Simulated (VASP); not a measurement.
# KRb2FeF6 (Fm-3m) in VASP: a series of runs, part 2 of 2

VASP 6.6.1. The steps go on from the part before.

### Step 4. Single point, r2SCAN

Input file POSCAR:

```
KRb2FeF6
1.0
    0.0000000000      4.4233290000      4.4233290000
    4.4233290000      0.0000000000      4.4233290000
    4.4233290000      4.4233290000      0.0000000000
Fe F Rb K
1 6 2 1
Direct
    0.0000000000      0.0000000000      0.0000000000
    0.7843000000      0.2157000000      0.2157000000
    0.2157000000      0.7843000000      0.2157000000
    0.2157000000      0.7843000000      0.7843000000
    0.7843000000      0.2157000000      0.7843000000
    0.2157000000      0.2157000000      0.7843000000
    0.7843000000      0.7843000000      0.2157000000
    0.2500000000      0.2500000000      0.2500000000
    0.7500000000      0.7500000000      0.7500000000
    0.5000000000      0.5000000000      0.5000000000
```

Input file INCAR.step1:

```
  ALGO = Normal
  EDIFF = 1E-4
  ENCUT = 520
  GGA = PE
  ISMEAR = -1
  ISYM = 0
  LASPH = T
  LCHARG = F
  LREAL = F
  LWAVE = T
  NBANDS = 50
  NELM = 100
  PREC = Accurate
  SIGMA = 0.1
```

Input file INCAR.step2:

```
  ALGO = Normal
  EDIFF = 1E-6
  ENCUT = 520
  ISIF = 2
  ISMEAR = -1
  ISTART = 1
  ISYM = 0
  LASPH = T
  LCHARG = T
  LELF = T
  LMIXTAU = T
  LREAL = F
  LVHAR = T
  LWAVE = F
  METAGGA = R2SCAN
  NBANDS = 50
  NELM = 100
  PREC = Accurate
  SIGMA = 0.1
```

Input file KPOINTS:

```
k-points
0
Gamma
  4 4 4
```

Potentials or basis: VASP PAW PBE potentials, release 64 (Fe, F, Rb_sv, K_sv).

Launch:

```sh
> cat potpaw_PBE.64/Fe/POTCAR potpaw_PBE.64/F/POTCAR potpaw_PBE.64/Rb_sv/POTCAR potpaw_PBE.64/K_sv/POTCAR > POTCAR
> cp INCAR.step1 INCAR
> mpirun -np 1 vasp_std > vasp.out
> cp INCAR.step2 INCAR
> mpirun -np 1 vasp_std > vasp.out
```

OUTCAR:

```text
EDIFF = 1E-6
   ENCUT = 520
   ISIF = 2
   ISMEAR = -1
   ISTART = 1
   ISYM = 0
   LASPH = T
   LREAL = F
   METAGGA = R2SCAN
   NELM = 100
   PREC = Accurate

 ion  position               nearest neighbor table
   1  0.000  0.000  0.000-   2 1.91   3 1.91   4 1.91   5 1.91   6 1.91   7 1.91   8 3.83   9 3.83
                             9 3.83   9 3.83   9 3.83   8 3.83   8 3.83   8 3.83
   2  0.784  0.216  0.216-   1 1.91  10 2.52   9 3.14   8 3.14   9 3.14   8 3.14
   3  0.216  0.784  0.216-   1 1.91  10 2.52   9 3.14   8 3.14   9 3.14   8 3.14
[... 1461 lines left out ...]
  external PRESSURE =     -33.6657549 kB  Pullay stress =       0.0000000 kB

 VOLUME and BASIS-vectors are now :
 -----------------------------------------------------------------------------
  energy-cutoff  :      520.00
  volume of cell :      173.09
      direct lattice vectors                 reciprocal lattice vectors
     0.000000000  4.423329000  4.423329000    -0.113037036  0.113037036  0.113037036
     4.423329000  0.000000000  4.423329000     0.113037036 -0.113037036  0.113037036
     4.423329000  4.423329000  0.000000000     0.113037036  0.113037036 -0.113037036

 POSITION                                       TOTAL-FORCE (eV/Angst)
 -----------------------------------------------------------------------------------
      0.00000      0.00000      0.00000        -0.000122     -0.000000     -0.000000
      1.90822      4.42333      4.42333        -0.628874     -0.000055     -0.000055
      4.42333      1.90822      4.42333        -0.000070     -0.628979     -0.000054
      6.93843      4.42333      4.42333         0.629023      0.000055      0.000055
      4.42333      6.93843      4.42333         0.000038      0.628979      0.000053
      4.42333      4.42333      1.90822        -0.000054     -0.000053     -0.628923
      4.42333      4.42333      6.93843         0.000055      0.000054      0.628923
      2.21166      2.21166      2.21166         0.000018      0.000017      0.000016
      6.63499      6.63499      6.63499        -0.000014     -0.000017     -0.000017
      4.42333      4.42333      4.42333        -0.000001     -0.000001      0.000001
 -----------------------------------------------------------------------------------
    total drift:                                0.000001     -0.000000      0.000001

  FREE ENERGIE OF THE ION-ELECTRON SYSTEM (eV)
  ---------------------------------------------------
  free  energy   TOTEN  =       -93.9536887129 eV

  energy  without entropy=      -93.6855128556  energy(sigma->0) =      -93.81960078
```

OUTCAR.step1:

```text
EDIFF = 1E-4
   ENCUT = 520
   GGA = PE
   ISMEAR = -1
   ISYM = 0
[... 1490 lines left out ...]
      4.42333      4.42333      6.93843        -0.000024     -0.000092      0.356099
      2.21166      2.21166      2.21166         0.000032      0.000020      0.000002
      6.63499      6.63499      6.63499        -0.000026      0.000002     -0.000037
      4.42333      4.42333      4.42333         0.000015     -0.000034      0.000014
 -----------------------------------------------------------------------------------
    total drift:                                0.000061     -0.000000     -0.000056

  FREE ENERGIE OF THE ION-ELECTRON SYSTEM (eV)
  ---------------------------------------------------
  free  energy   TOTEN  =       -47.0062820898 eV

  energy  without entropy=      -46.7382380582  energy(sigma->0) =      -46.87226007
```

OSZICAR.step1:

```text
N       E                     dE             d eps       ncg     rms          rms(c)
DAV:   1     0.773613663266E+03    0.77361E+03   -0.38144E+04  3600   0.149E+03
DAV:   2     0.152244129600E+02   -0.75839E+03   -0.73046E+03  4480   0.397E+02
DAV:   3    -0.511025856305E+02   -0.66327E+02   -0.65405E+02  4262   0.131E+02
DAV:   4    -0.555603491910E+02   -0.44578E+01   -0.44431E+01  6264   0.272E+01
DAV:   5    -0.556330631986E+02   -0.72714E-01   -0.72666E-01  4948   0.320E+00    0.229E+01
DAV:   6    -0.494034997465E+02    0.62296E+01   -0.50744E+01  4748   0.483E+01    0.204E+01
DAV:   7    -0.474698972948E+02    0.19336E+01   -0.10600E+01  4378   0.466E+01    0.929E+00
DAV:   8    -0.470072936111E+02    0.46260E+00   -0.16656E+00  5288   0.102E+01    0.400E+00
DAV:   9    -0.470413108244E+02   -0.34017E-01   -0.33749E-01  5624   0.458E+00    0.159E+00
DAV:  10    -0.470077060710E+02    0.33605E-01   -0.14436E-01  4456   0.423E+00    0.445E-01
DAV:  11    -0.470060590122E+02    0.16471E-02   -0.16643E-02  5102   0.115E+00    0.187E-01
DAV:  12    -0.470062086060E+02   -0.14959E-03   -0.17522E-03  4748   0.291E-01    0.687E-02
DAV:  13    -0.470062820898E+02   -0.73484E-04   -0.24839E-04  3106   0.819E-02
   1 F= -.47006282E+02 E0= -.46872260E+02  d E =-.268044E+00
```

Run time: 33 min. Hardware: 1 thread of Oxide Virtual Turin-like, shared host; peak memory 0.5 GiB.

Results:

| Quantity | Value |
| --- | --- |
| Free energy | -93.9537 eV |
| Pressure | -3.4 GPa |
| Largest force | 0.629 eV/Å |

Forces in eV/Å, atoms in the order of the input:
```
Fe   0.000  0.000  0.000
F   -0.629  0.000  0.000
F    0.000 -0.629  0.000
F    0.629  0.000  0.000
F    0.000  0.629  0.000
F    0.000  0.000 -0.629
F    0.000  0.000  0.629
Rb   0.000  0.000  0.000
Rb   0.000  0.000  0.000
K    0.000  0.000  0.000
```

Caveat: the PAW data sets were made with another functional, which shifts forces and pressure a little; an odd number of electrons without spin polarisation forces a metal; a magnetic or distorted state may lie lower; the run has no spin polarisation.
